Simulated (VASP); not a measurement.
# Cu3Sb (Fm-3m) in VASP: further runs

Runs on Cu3Sb. Level: PBEsol. Tasks: single point, relaxation of cell and atoms.

Program: VASP 6.6.1. These are calculated values, not measurements. Logs are shortened: lines on timing, memory, paths and dates and some standing lists are left out, and cuts for length are marked.

## (1) The cell of the first run

The structure is cubic, space group Fm-3m (No. 225). Conventional cell: a = 6.133 Å, b = 6.133 Å, c = 6.133 Å, α = 90.00°, β = 90.00°, γ = 90.00°. Within 3.5 Å of Cu (site symmetry m-3m) lie 8 Cu at 2.66 Å and 6 Sb at 3.07 Å. Within 3.5 Å of Cu (site symmetry -43m) lie 10 Cu at 2.66 to 3.07 Å and 4 Sb at 2.66 Å. Within 3.5 Å of Sb (site symmetry m-3m) lie 14 Cu at 2.66 to 3.07 Å.

## (2) Single point, PBEsol

The input, INCAR:

```
ALGO = Normal
EDIFF = 1E-6
ENCUT = 600
GGA = PS
GGA_COMPAT = False
ISIF = 2
ISMEAR = -1
LASPH = True
LCHARG = False
LREAL = False
LWAVE = False
NBANDS = 27
NELM = 120
PREC = Accurate
SIGMA = 0.05
```

The input, KPOINTS:

```
k-points
0
Gamma
  10 10 10
```

The input, POSCAR:

```
Cu3Sb
1.0
    0.0000000000      3.0667286004      3.0667286004
    3.0667286004      0.0000000000      3.0667286004
    3.0667286004      3.0667286004      0.0000000000
Cu Sb
3 1
Direct
    0.5000000000      0.5000000000      0.5000000000
    0.2500000000      0.2500000000      0.2500000000
    0.7500000000      0.7500000000      0.7500000000
    0.0000000000      0.0000000000      0.0000000000
```

Potentials or basis: VASP PAW PBE potentials, release 64 (Cu, Sb).

The run is started by

```console
> cat potpaw_PBE.64/Cu/POTCAR potpaw_PBE.64/Sb/POTCAR > POTCAR
> mpirun -np 1 vasp_std > vasp.out
```

OUTCAR:

```text
EDIFF = 1E-6
   ENCUT = 600
   GGA = PS
   ISIF = 2
   ISMEAR = -1
   LASPH = True
   LREAL = False
   NELM = 120
   PREC = Accurate

 ion  position               nearest neighbor table
   1  0.500  0.500  0.500-   2 2.66   2 2.66   2 2.66   2 2.66   3 2.66   3 2.66   3 2.66   3 2.66
                             4 3.07   4 3.07   4 3.07   4 3.07   4 3.07   4 3.07
   2  0.250  0.250  0.250-   4 2.66   4 2.66   4 2.66   1 2.66   4 2.66   1 2.66   1 2.66   1 2.66

   3  0.750  0.750  0.750-   1 2.66   1 2.66   1 2.66   1 2.66   4 2.66   4 2.66   4 2.66   4 2.66

   4  0.000  0.000  0.000-   3 2.66   3 2.66   3 2.66   2 2.66   3 2.66   2 2.66   2 2.66   2 2.66
                             1 3.07   1 3.07   1 3.07   1 3.07   1 3.07   1 3.07

  LATTYP: Found a face centered cubic cell.
 ALAT       =     6.1334572008

  Lattice vectors:

 A1 = (   0.0000000000,   3.0667286004,   3.0667286004)
 A2 = (   3.0667286004,   0.0000000000,   3.0667286004)
 A3 = (   3.0667286004,   3.0667286004,   0.0000000000)

Analysis of symmetry for initial positions (statically):
=====================================================================
 Subroutine PRICEL returns:
 Original cell was already a primitive cell.

 Routine SETGRP: Setting up the symmetry group for a
 face centered cubic supercell.

 Subroutine GETGRP returns: Found 48 space group operations
 (whereof 48 operations were pure point group operations)
 out of a pool of 48 trial point group operations.

The static configuration has the point symmetry O_h .

Analysis of symmetry for dynamics (positions and initial velocities):
=====================================================================
 Subroutine PRICEL returns:
 Original cell was already a primitive cell.

 Routine SETGRP: Setting up the symmetry group for a
 face centered cubic supercell.

 Subroutine GETGRP returns: Found 48 space group operations
 (whereof 48 operations were pure point group operations)
 out of a pool of 48 trial point group operations.

The dynamic configuration has the point symmetry O_h .

 Subroutine INISYM returns: Found 48 space group operations
 (whereof 48 operations are pure point group operations),
 and found     1 'primitive' translations

----------------------------------------------------------------------------------------

                                     Primitive cell

  volume of cell :      57.6841

  direct lattice vectors                    reciprocal lattice vectors
     0.000000000  3.066728600  3.066728600    -0.163040186  0.163040186  0.163040186
     3.066728600  0.000000000  3.066728600     0.163040186 -0.163040186  0.163040186
     3.066728600  3.066728600  0.000000000     0.163040186  0.163040186 -0.163040186

  length of vectors
     4.337009179  4.337009179  4.337009179     0.282393885  0.282393885  0.282393885

  position of ions in fractional coordinates (direct lattice)
     0.500000000  0.500000000  0.500000000
     0.250000000  0.250000000  0.250000000
     0.750000000  0.750000000  0.750000000
     0.000000000  0.000000000  0.000000000

  ion indices of the primitive-cell ions
   primitive index   ion index
                 1           1
                 2           2
                 3           3
                 4           4

----------------------------------------------------------------------------------------

 KPOINTS: k-points

Automatic generation of k-mesh.
 Grid dimensions read from file:
 generate k-points for:   10   10   10

 Generating k-lattice:

  Cartesian coordinates                     Fractional coordinates (reciprocal lattice)
    -0.016304019  0.016304019  0.016304019     0.100000000  0.000000000  0.000000000
     0.016304019 -0.016304019  0.016304019     0.000000000  0.100000000  0.000000000
     0.016304019  0.016304019 -0.016304019     0.000000000  0.000000000  0.100000000

  Length of vectors
     0.028239389  0.028239389  0.028239389

  Shift w.r.t. Gamma in fractional coordinates (k-lattice)
     0.000000000  0.000000000  0.000000000

 Subroutine IBZKPT returns following result:
 ===========================================

 Found     47 irreducible k-points:

 Following reciprocal coordinates:
            Coordinates               Weight
  0.000000  0.000000  0.000000      1.000000
  0.100000  0.000000  0.000000      8.000000
  0.200000  0.000000  0.000000      8.000000
  0.300000  0.000000  0.000000      8.000000
  0.400000  0.000000  0.000000      8.000000
  0.500000  0.000000  0.000000      4.000000
[... 16 lines left out ...]
  0.300000  0.300000  0.000000      6.000000
  0.400000  0.300000  0.000000     24.000000
 [... further k-points ...]
   k-points           NKPTS =     47   k-points in BZ     NKDIM =     47   number of bands    NBANDS=     27
   number of dos      NEDOS =    301   number of ions     NIONS =      4
   total plane-waves  NPLWV =  46656
   dimension x,y,z NGX =    36 NGY =   36 NGZ =   36
   dimension x,y,z NGXF=    72 NGYF=   72 NGZF=   72
   ions per type =               3   1
   NGX,Y,Z   is equivalent  to a cutoff of  13.80, 13.80, 13.80 a.u.
   NGXF,Y,Z  is equivalent  to a cutoff of  27.60, 27.60, 27.60 a.u.
 SYSTEM =  unknown system
   PREC   = accura    normal or accurate (medium, high low for compatibility)
   ISTART =      0    job   : 0-new  1-cont  2-samecut
   ICHARG =      2    charge: 1-file 2-atom 10-const
   ISPIN  =      1    spin polarized calculation?
   LNONCOLLINEAR =      F non collinear calculations
   LSORBIT =      F    spin-orbit coupling
   LASPH  =      T    aspherical Exc in radial PAW
   ENCUT  =  600.0 eV  44.10 Ry    6.64 a.u.   8.66  8.66  8.66*2*pi/ulx,y,z
   NELM   =    120;   NELMIN=  2; NELMDL= -5     # of ELM steps
   EDIFF  = 0.1E-05   stopping-criterion for ELM
   LREAL  =      F    real-space projection
   EDIFFG = 0.1E-04   stopping-criterion for IOM
   NSW    =      0    number of steps for IOM
   IBRION =     -1    ionic relax: 0-MD 1-quasi-New 2-CG
   NFREE  =      0    steps in history (QN), initial steepest desc. (CG)
   ISIF   =      2    stress and relaxation
   ISYM   =      2    0-nonsym 1-usesym 2-fastsym
   POTIM  = 0.5000    time-step for ionic-motion
   TEBEG  =    0.0;   TEEND  =   0.0 temperature during run
   PSTRESS=    0.0 pullay stress
   NELECT =      38.0000    total number of electrons
   NUPDOWN=      -1.0000    fix difference up-down
   EMIN   =  10.00;   EMAX   =-10.00  energy-range for DOS
   EFERMI =   0.00;   METHOD = LEGACY
   ISMEAR =    -1;   SIGMA  =   0.05  broadening in eV -4-tet -1-fermi 0-gaus
   EFERMI_NEDOS =   21; number of points for ismear=-14 and -15
   IALGO  =     38    algorithm
   IMIX   =      4    mixing-type and parameters
     AMIX     =   0.40;   BMIX     =  1.00
     AMIX_MAG =   1.60;   BMIX_MAG =  1.00
  volume/ion in A,a.u.               =      14.42        97.32
  Fermi-wavevector in a.u.,A,eV,Ry     =   1.424461  2.691842 27.607450  2.029090
  Thomas-Fermi vector in A             =   2.544950
   LORBIT       =      0    0 simple, 1 ext, 2 COOP (PROOUT), +10 PAW based schemes
   GGA     = PS    functional components
   LHFCALC =     F    Hartree Fock is set to
   AEXX    =    0.0000 exact exchange contribution
   IVDW    =     0    specifies the selected vdW correction
   LEPSILON=     F    determine dielectric tensor
   LRPA    =     F    only Hartree local field effects (RPA)
 non-spin polarized calculation
  energy-cutoff  :      600.00
  volume of cell :       57.68
 maximum number of plane-waves:      1964
   NGX = 17   NGY = 17   NGZ = 17

 number of electron      38.0000034 magnetization

 Free energy of the ion-electron system (eV)
  ---------------------------------------------------
  ext. energy  EPLUGINS =         0.00000000
  ---------------------------------------------------
  free energy    TOTEN  =       -16.81333690 eV

  energy without entropy =      -16.80175142  energy(sigma->0) =      -16.80754416

 E-fermi :   9.5649     XC(G=0): -12.2349

 val. band max:        9.5430324829   @ k =   0.5000   0.3000   0.0000
 cond. band min:       9.5679752144   @ k =   0.5000   0.0000   0.0000
 fundamental gap:      0.0249427316
 Fermi energy:         9.5648765806

 k-point     1 :       0.0000    0.0000    0.0000
  band No.  band energies     occupation
      1      -3.4362      2.00000
      2       4.2485      2.00000
      3       4.2485      2.00000
      4       4.2485      2.00000
      5       4.8333      2.00000
      6       4.8333      2.00000
[... 19 lines left out ...]
     26      14.1339      0.00000
     27      14.1339      0.00000

 k-point     2 :       0.1000    0.0000    0.0000
  band No.  band energies     occupation
      1      -3.3301      2.00000
      2       4.0609      2.00000
      3       4.2424      2.00000
      4       4.2424      2.00000
      5       4.8826      2.00000
      6       4.8826      2.00000
[... 19 lines left out ...]
     26      14.0368      0.00000
     27      14.7508      0.00000

 k-point     3 :       0.2000    0.0000    0.0000
  band No.  band energies     occupation
      1      -3.0216      2.00000
      2       3.5004      2.00000
      3       4.2363      2.00000
      4       4.2363      2.00000
      5       5.0058      2.00000
      6       5.0058      2.00000
[... 19 lines left out ...]
     26      14.3628      0.00000
     27      16.8065      0.00000

 k-point     4 :       0.3000    0.0000    0.0000
  band No.  band energies     occupation
      1      -2.5503      2.00000
      2       2.6383      2.00000
      3       4.2425      2.00000
      4       4.2425      2.00000
      5       5.1525      2.00000
      6       5.1525      2.00000
[... 19 lines left out ...]
     26      15.3936      0.00000
     27      19.2637      0.00000
[... 516 lines left out ...]
      4       4.2059      2.00000
      5       4.9868      2.00000
      6       5.2615      2.00000
[... 19 lines left out ...]
     26      17.8605      0.00000
     27      18.9705      0.00000

 k-point    23 :       0.3000    0.3000    0.0000
  band No.  band energies     occupation
      1      -2.2670      2.00000
      2       2.6708      2.00000
      3       4.5714      2.00000
      4       4.5714      2.00000
      5       4.8782      2.00000
      6       4.9229      2.00000
[... 19 lines left out ...]
     26      18.2777      0.00000
     27      18.3642      0.00000

 k-point    24 :       0.4000    0.3000    0.0000
  band No.  band energies     occupation
      1      -1.8791      2.00000
      2       2.3631      2.00000
      3       4.2317      2.00000
      4       4.6325      2.00000
      5       4.7430      2.00000
      6       5.0285      2.00000
[... 19 lines left out ...]
     26      18.9054      0.00000
     27      19.8683      0.00000

 [... further k-points ...]
[... 5 lines left out ...]
  --------------------------------------------------------------------------------------
  -------------------------------------------------------------------------------------
  Total        0.1442732      0.1442732      0.1442732      0.0000000      0.0000000      0.0000000
  in kB        4.0071939      4.0071939      4.0071939      0.0000000      0.0000000      0.0000000
  external PRESSURE =       4.0071939 kB  Pullay stress =       0.0000000 kB

 VOLUME and BASIS-vectors are now :
 -----------------------------------------------------------------------------
  energy-cutoff  :      600.00
  volume of cell :       57.68
      direct lattice vectors                 reciprocal lattice vectors
     0.000000000  3.066728600  3.066728600    -0.163040186  0.163040186  0.163040186
     3.066728600  0.000000000  3.066728600     0.163040186 -0.163040186  0.163040186
     3.066728600  3.066728600  0.000000000     0.163040186  0.163040186 -0.163040186

 POSITION                                       TOTAL-FORCE (eV/Angst)
 -----------------------------------------------------------------------------------
      3.06673      3.06673      3.06673        -0.000000     -0.000000      0.000000
      1.53336      1.53336      1.53336        -0.000000     -0.000000     -0.000000
      4.60009      4.60009      4.60009         0.000000      0.000000      0.000000
      0.00000      0.00000      0.00000        -0.000000     -0.000000      0.000000
 -----------------------------------------------------------------------------------
    total drift:                                0.000000      0.000000      0.000000

  FREE ENERGIE OF THE ION-ELECTRON SYSTEM (eV)
  ---------------------------------------------------
  free  energy   TOTEN  =       -16.8133369039 eV

  energy  without entropy=      -16.8017514239  energy(sigma->0) =      -16.80754416
```

Run time: 46 s. Hardware: 1 thread of Intel Xeon 6975P-C (Granite Rapids), shared host; peak memory 0.24 GiB.

Results:

| Quantity | Value |
| --- | --- |
| Free energy | -16.8133 eV |
| Pressure | 0.4 GPa |
| Band gap on the k mesh | zero (bands 19 and 20 overlap by 1.17 eV) |

Levels at points of the mesh, in eV from the Fermi level:
| k point | band 16 | band 17 | band 18 | band 19 | band 20 | band 21 | band 22 | band 23 |
| --- | --- | --- | --- | --- | --- | --- | --- | --- |
| (0.00, 0.00, 0.00) | -2.86 | -0.75 | 0.61 | 0.61 | 0.61 | 2.57 | 2.57 | 2.57 |
| (0.50, 0.00, 0.00) | -2.88 | -2.76 | -0.20 | 0.00 | 0.00 | 1.56 | 1.56 | 2.95 |
| (0.50, 0.50, 0.00) | -2.91 | -2.90 | -2.78 | -2.78 | -0.56 | 0.58 | 7.90 | 7.90 |

Caveat: the PAW data sets were made with another functional, which shifts forces and pressure a little; spin-orbit coupling is left out, which moves the levels of the heavy elements.

## (3) Relaxation of cell and atoms, PBEsol

This run uses another cell than the first one, of 15.08 Å³/atom.

The input, INCAR:

```
SYSTEM = Cu3Sb
  PREC = Accurate
  ENCUT = 600
  EDIFF = 1E-7
  ISMEAR = -1
  SIGMA = 0.05
  LREAL = .FALSE.
  LASPH = .TRUE.
  NELM = 120
  ALGO = Normal
  ISIF = 3
  LWAVE = .FALSE.
  LCHARG = .FALSE.
  GGA = PS
  IBRION = 2
  NSW = 70
  EDIFFG = -0.005
  GGA_COMPAT = .FALSE.
  NELMIN = 4
```

The input, KPOINTS:

```
regular mesh
0
G
  10 10 10
  0 0 0
```

The input, POSCAR:

```
Cu3Sb
1.0
    0.0000000000      3.1129520000      3.1129520000
    3.1129520000      0.0000000000      3.1129520000
    3.1129520000      3.1129520000      0.0000000000
Cu Sb
3 1
Direct
    0.5000000000      0.5000000000      0.5000000000
    0.2500000000      0.2500000000      0.2500000000
    0.7500000000      0.7500000000      0.7500000000
    0.0000000000      0.0000000000      0.0000000000
```

Potentials or basis: VASP PAW PBE potentials, release 64 (Cu, Sb).

The run is started by

```console
> cat potpaw_PBE.64/Cu/POTCAR potpaw_PBE.64/Sb/POTCAR > POTCAR
> mpirun -np 1 vasp_std > vasp.out
```

Run time: 1.8 min. Hardware: 1 thread of Intel Xeon 6975P-C (Granite Rapids), shared host; peak memory 0.25 GiB.

It converged, with:

```
Free energy                           : -16.8142 eV
Relaxed volume                        : 14.47 Å³/atom
Relaxed cell                          : a = 4.342 Å, b = 4.342 Å, c = 4.342 Å, α = 60.00°, β = 60.00°, γ = 60.00°
Space group after relaxing (to 0.1 Å) : Fm-3m (No. 225)
Energy gained by relaxing             : 8.8 meV/atom
Ionic steps                           : 3
Pressure after relaxing               : 0.0 GPa
Band gap on the k mesh                : zero (bands 19 and 20 overlap by 1.17 eV)
```

Step by step:
```csv
step,energy change (eV),largest force (eV/Å),pressure (GPa),volume (Å³)
1,0.0000,0.0000,-4.43,60.33
2,-0.0270,0.0000,2.49,56.77
3,-0.0351,0.0000,0.02,57.88
```

Final structure:
```xyz
4
Lattice="0.0000 3.0703 3.0703 3.0703 0.0000 3.0703 3.0703 3.0703 0.0000" Properties=species:S:1:pos:R:3 pbc="T T T"
Cu    3.0703    3.0703    3.0703
Cu    1.5351    1.5351    1.5351
Cu    4.6054    4.6054    4.6054
Sb    0.0000    0.0000    0.0000
```

Levels at points of the mesh, in eV from the Fermi level:
```
           k point  band 16  band 17  band 18  band 19  band 20  band 21  band 22  band 23
(0.00, 0.00, 0.00)    -2.85    -0.77     0.61     0.61     0.61     2.58     2.58     2.58
(0.50, 0.00, 0.00)    -2.87    -2.75    -0.21     0.00     0.00     1.56     1.56     2.94
(0.50, 0.50, 0.00)    -2.90    -2.89    -2.77    -2.77    -0.56     0.58     7.89     7.89
```

Caveat: the PAW data sets were made with another functional, which shifts forces and pressure a little; spin-orbit coupling is left out, which moves the levels of the heavy elements.
